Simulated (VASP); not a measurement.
Here is a VASP 6.6.1 calculation.

The input INCAR:

```
ALGO = Fast
EDIFF = 1E-8
ENCUT = 520
GGA = PE
ISIF = 2
ISMEAR = 0
LASPH = T
LCHARG = F
LEFG = T
LREAL = F
LWAVE = F
NBANDS = 50
NELM = 80
PREC = Accurate
SIGMA = 0.01
```

KPOINTS

```
k-points
0
Gamma
  5 5 5
```

File POSCAR:

```
CsAu
1.0
   -4.2580000000      4.2580000000      4.2580000000
    4.2580000000     -4.2580000000      4.2580000000
    4.2580000000      4.2580000000     -4.2580000000
Cs Au
4 4
Direct
    0.5000000000      0.5000000000      0.5000000000
    0.0000000000      0.0000000000      0.5000000000
    0.0000000000      0.5000000000      0.0000000000
    0.5000000000      0.0000000000      0.0000000000
    0.0000000000      0.0000000000      0.0000000000
    0.5000000000      0.5000000000      0.0000000000
    0.5000000000      0.0000000000      0.5000000000
    0.0000000000      0.5000000000      0.5000000000
```

Potentials or basis: VASP PAW PBE potentials, release 64 (Cs_sv, Au).

The run is started by

```bash
$ cat potpaw_PBE.64/Cs_sv/POTCAR potpaw_PBE.64/Au/POTCAR > POTCAR
$ mpirun -np 1 vasp_std > vasp.out
```

(1) What does it give for the band gap on the k mesh?

(2) What does it give for the pressure?

Answers

(1) 1.48 eV.

(2) 1.0 GPa.

Caveat: spin-orbit coupling is left out, which moves the levels of the heavy elements; an odd mesh through Γ misses points on the zone boundary, where band edges often lie.

Cost: the VASP run behind this (8 atoms in its input) took 3.6 min (wall time) on one MPI rank of Intel Xeon Platinum 8488C (Sapphire Rapids). The host was shared, so the time is rough.
